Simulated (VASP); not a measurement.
# TlBr (Pm-3m) in VASP: single point with r2SCAN

Aim: the single point of TlBr with r2SCAN.

Program: VASP 6.6.1. These are calculated values, not measurements. Logs are shortened: lines on timing, memory, paths and dates and some standing lists are left out, and cuts for length are marked.

## 1. The cell of the first run

Symmetry: Pm-3m, No. 221, cubic system. Conventional cell: a = 3.980 Å, b = 3.980 Å, c = 3.980 Å, α = 90.00°, β = 90.00°, γ = 90.00°. Tl (site symmetry m-3m) has 8 Br at 3.45 Å and 6 Tl at 3.98 Å within 4.5 Å. Br (site symmetry m-3m) has 8 Tl at 3.45 Å and 6 Br at 3.98 Å within 4.5 Å.

## 2. Single point, r2SCAN, non-collinear spin, zero start, spin-orbit coupling

Contents of POSCAR:

```
TlBr
1.0
    3.9800000000      0.0000000000      0.0000000000
    0.0000000000      3.9800000000      0.0000000000
    0.0000000000      0.0000000000      3.9800000000
Tl Br
1 1
Direct
    0.0000000000      0.0000000000      0.0000000000
    0.5000000000      0.5000000000      0.5000000000
```

Contents of INCAR.step1:

```
PREC = Accurate
ENCUT = 550
ISMEAR = 0
SIGMA = 0.02
LREAL = F
LASPH = T
NELM = 200
MAGMOM = 0 0 0 0 0 0
LSORBIT = T
GGA_COMPAT = F
NBANDS = 32
GGA = PE
ALGO = Normal
EDIFF = 1E-5
LWAVE = T
LCHARG = F
```

Contents of INCAR.step2:

```
PREC = Accurate
ENCUT = 550
EDIFF = 1E-6
ISMEAR = 0
SIGMA = 0.02
LREAL = F
LASPH = T
NELM = 200
ALGO = Normal
ISIF = 2
LWAVE = F
LCHARG = F
MAGMOM = 0 0 0 0 0 0
LORBIT = 11
LSORBIT = T
GGA_COMPAT = F
LORBMOM = T
METAGGA = R2SCAN
LMIXTAU = T
NBANDS = 32
ISTART = 1
```

Contents of KPOINTS:

```
Automatic mesh
0
Gamma
  6 6 6
```

Potentials or basis: VASP PAW PBE potentials, release 64 (Tl_d, Br).

Command:

```bash
$ cat potpaw_PBE.64/Tl_d/POTCAR potpaw_PBE.64/Br/POTCAR > POTCAR
$ cp INCAR.step1 INCAR
$ mpirun -np 1 vasp_ncl > vasp.out
$ cp INCAR.step2 INCAR
$ mpirun -np 1 vasp_ncl > vasp.out
```

OUTCAR:

```text
PREC = Accurate
   ENCUT = 550
   EDIFF = 1E-6
   ISMEAR = 0
   LREAL = F
   LASPH = T
   NELM = 200
   ISIF = 2
   LORBIT = 11
   LSORBIT = T
   METAGGA = R2SCAN
   ISTART = 1

 ion  position               nearest neighbor table
   1  0.000  0.000  0.000-   2 3.45   2 3.45   2 3.45   2 3.45   2 3.45   2 3.45   2 3.45   2 3.45

   2  0.500  0.500  0.500-   1 3.45   1 3.45   1 3.45   1 3.45   1 3.45   1 3.45   1 3.45   1 3.45

  LATTYP: Found a simple cubic cell.
 ALAT       =     3.9800000000

  Lattice vectors:

 A1 = (   3.9800000000,   0.0000000000,   0.0000000000)
 A2 = (   0.0000000000,   3.9800000000,   0.0000000000)
 A3 = (   0.0000000000,   0.0000000000,   3.9800000000)

Analysis of symmetry for initial positions (statically):
=====================================================================
 Subroutine PRICEL returns:
 Original cell was already a primitive cell.

 Routine SETGRP: Setting up the symmetry group for a
 simple cubic supercell.

 Subroutine GETGRP returns: Found 48 space group operations
 (whereof 48 operations were pure point group operations)
 out of a pool of 48 trial point group operations.

The static configuration has the point symmetry O_h .

Analysis of symmetry for dynamics (positions and initial velocities):
=====================================================================
 Subroutine PRICEL returns:
 Original cell was already a primitive cell.

 Routine SETGRP: Setting up the symmetry group for a
 simple cubic supercell.

 Subroutine GETGRP returns: Found 48 space group operations
 (whereof 48 operations were pure point group operations)
 out of a pool of 48 trial point group operations.

The dynamic configuration has the point symmetry O_h .

Analysis of structural, dynamic, and magnetic symmetry:
=====================================================================
 Subroutine PRICEL returns:
 Original cell was already a primitive cell.

 Routine SETGRP: Setting up the symmetry group for a
 simple cubic supercell.

 Subroutine GETGRP returns: Found 48 space group operations
 (whereof 48 operations were pure point group operations)
 out of a pool of 48 trial point group operations.

The overall configuration has the point symmetry O_h .

 Subroutine INISYM returns: Found 48 space group operations
 (whereof 48 operations are pure point group operations),
 and found     1 'primitive' translations

----------------------------------------------------------------------------------------

[... 868 lines left out ...]
 -----------------------------------------------------------------------------------
    total drift:                                0.000000      0.000000      0.000000

  FREE ENERGIE OF THE ION-ELECTRON SYSTEM (eV)
  ---------------------------------------------------
  free  energy   TOTEN  =       -68.5826523286 eV

  energy  without entropy=      -68.5826523286  energy(sigma->0) =      -68.58265233

 orbital moment (x)

 # of ion     p       d       tot
 ----------------------------------------
  1         0.000   0.000   0.000
  2        -0.000   0.000   0.000
 ----------------------------------------
            0.000   0.000   0.000

 orbital moment (y)

 # of ion     p       d       tot
 ----------------------------------------
  1        -0.000  -0.000  -0.000
  2        -0.000   0.000   0.000
 ----------------------------------------
           -0.000  -0.000  -0.000

 orbital moment (z)

 # of ion     p       d       tot
 ----------------------------------------
  1         0.000  -0.000  -0.000
  2         0.000   0.000   0.000
 ----------------------------------------
            0.000  -0.000  -0.000

 Spin-Orbit-Coupling matrix elements

 Ion:    1  E_soc:     -0.3539019
 l=   1
     0.0000000    -0.0123151    -0.0123151
    -0.0123151     0.0000000    -0.0123151
    -0.0123151    -0.0123151     0.0000000
 l=   2
     0.0000000    -0.0092569     0.0000000    -0.0092569    -0.0374117
    -0.0092569     0.0000000    -0.0280588    -0.0092569    -0.0093529
     0.0000000    -0.0280588     0.0000000    -0.0280588     0.0000000
    -0.0092569    -0.0092569    -0.0280588     0.0000000    -0.0093529
    -0.0374117    -0.0093529     0.0000000    -0.0093529     0.0000000
 l=   3
     0.0000000     0.0000000     0.0000000     0.0000000     0.0000000     0.0000000     0.0000000
     0.0000000     0.0000000     0.0000000     0.0000000     0.0000000     0.0000000     0.0000000
     0.0000000     0.0000000     0.0000000     0.0000000     0.0000000     0.0000000     0.0000000
     0.0000000     0.0000000     0.0000000     0.0000000     0.0000000     0.0000000     0.0000000
     0.0000000     0.0000000     0.0000000     0.0000000     0.0000000     0.0000000     0.0000000
     0.0000000     0.0000000     0.0000000     0.0000000     0.0000000     0.0000000     0.0000000
     0.0000000     0.0000000     0.0000000     0.0000000     0.0000000     0.0000000     0.0000000

 Ion:    2  E_soc:     -0.0561969
 l=   1
     0.0000000    -0.0093661    -0.0093661
    -0.0093661     0.0000000    -0.0093661
    -0.0093661    -0.0093661     0.0000000
 l=   2
     0.0000000    -0.0000004     0.0000000    -0.0000004     0.0000004
    -0.0000004     0.0000000     0.0000003    -0.0000004     0.0000001
     0.0000000     0.0000003     0.0000000     0.0000003     0.0000000
    -0.0000004    -0.0000004     0.0000003     0.0000000     0.0000001
     0.0000004     0.0000001     0.0000000     0.0000001     0.0000000
 l=   3
     0.0000000     0.0000000     0.0000000     0.0000000     0.0000000     0.0000000     0.0000000
     0.0000000     0.0000000     0.0000000     0.0000000     0.0000000     0.0000000     0.0000000
     0.0000000     0.0000000     0.0000000     0.0000000     0.0000000     0.0000000     0.0000000
     0.0000000     0.0000000     0.0000000     0.0000000     0.0000000     0.0000000     0.0000000
     0.0000000     0.0000000     0.0000000     0.0000000     0.0000000     0.0000000     0.0000000
     0.0000000     0.0000000     0.0000000     0.0000000     0.0000000     0.0000000     0.0000000
     0.0000000     0.0000000     0.0000000     0.0000000     0.0000000     0.0000000     0.0000000

 total charge

# of ion       s       p       d       tot
------------------------------------------
    1        1.317   0.125   9.657  11.098
    2        1.610   3.270   0.007   4.887
--------------------------------------------------
tot          2.926   3.395   9.663  15.985

 magnetization (x)

# of ion       s       p       d       tot
------------------------------------------
    1        0.000  -0.000  -0.000   0.000
    2        0.000  -0.000  -0.000  -0.000
--------------------------------------------------
tot          0.000  -0.000  -0.000   0.000

 magnetization (y)

# of ion       s       p       d       tot
------------------------------------------
    1        0.000   0.000   0.000   0.000
    2        0.000  -0.000  -0.000  -0.000
--------------------------------------------------
tot          0.000  -0.000  -0.000   0.000

 magnetization (z)

# of ion       s       p       d       tot
------------------------------------------
    1        0.000  -0.000   0.000   0.000
    2        0.000  -0.000   0.000   0.000
--------------------------------------------------
tot          0.000  -0.000   0.000   0.000
```

OSZICAR.step1:

```text
N       E                     dE             d eps       ncg     rms          rms(c)
DAV:   1     0.118063784103E+03    0.11806E+03   -0.98985E+03  1296   0.116E+03
DAV:   2     0.379646567879E+00   -0.11768E+03   -0.11287E+03  1496   0.259E+02
DAV:   3    -0.594923119746E+01   -0.63289E+01   -0.62944E+01  1552   0.506E+01
DAV:   4    -0.600079373653E+01   -0.51563E-01   -0.51554E-01  1408   0.523E+00
DAV:   5    -0.600134054706E+01   -0.54681E-03   -0.54680E-03  1552   0.557E-01    0.317E+00
DAV:   6    -0.576741771951E+01    0.23392E+00   -0.27564E-01  1408   0.321E+00    0.196E+00
DAV:   7    -0.574641820836E+01    0.21000E-01   -0.11684E-01  1392   0.165E+00    0.109E+00
DAV:   8    -0.574660621718E+01   -0.18801E-03   -0.96644E-03  1472   0.551E-01    0.594E-01
DAV:   9    -0.574703974487E+01   -0.43353E-03   -0.24930E-03  1408   0.394E-01    0.120E-01
DAV:  10    -0.574697088109E+01    0.68864E-04   -0.49971E-04  1392   0.147E-01    0.418E-02
DAV:  11    -0.574703665841E+01   -0.65777E-04   -0.12448E-04  1416   0.669E-02    0.974E-03
DAV:  12    -0.574703861905E+01   -0.19606E-05   -0.68063E-06  1232   0.169E-02
   1 F= -.57470386E+01 E0= -.57470386E+01  d E =-.738184E-19  mag=    -0.0000     0.0000    -0.0000
```

Run time: 6.3 min. Hardware: 1 thread of Intel Xeon Platinum 8488C (Sapphire Rapids), shared host; peak memory 0.36 GiB.

Results:

```yaml
Free_energy: -68.5827 eV
Pressure: 0.2 GPa
Net_moment: 0.00 μB per cell
Valence_electrons_inside_the_program's_atomic_spheres: Tl 11.10; Br 4.89
```

Moments on the atoms (μB; x, y, z):
```
Tl  0.00 0.00 0.00
Br  0.00 0.00 0.00
```

Caveat: the PAW data sets were made with another functional, which shifts forces and pressure a little.
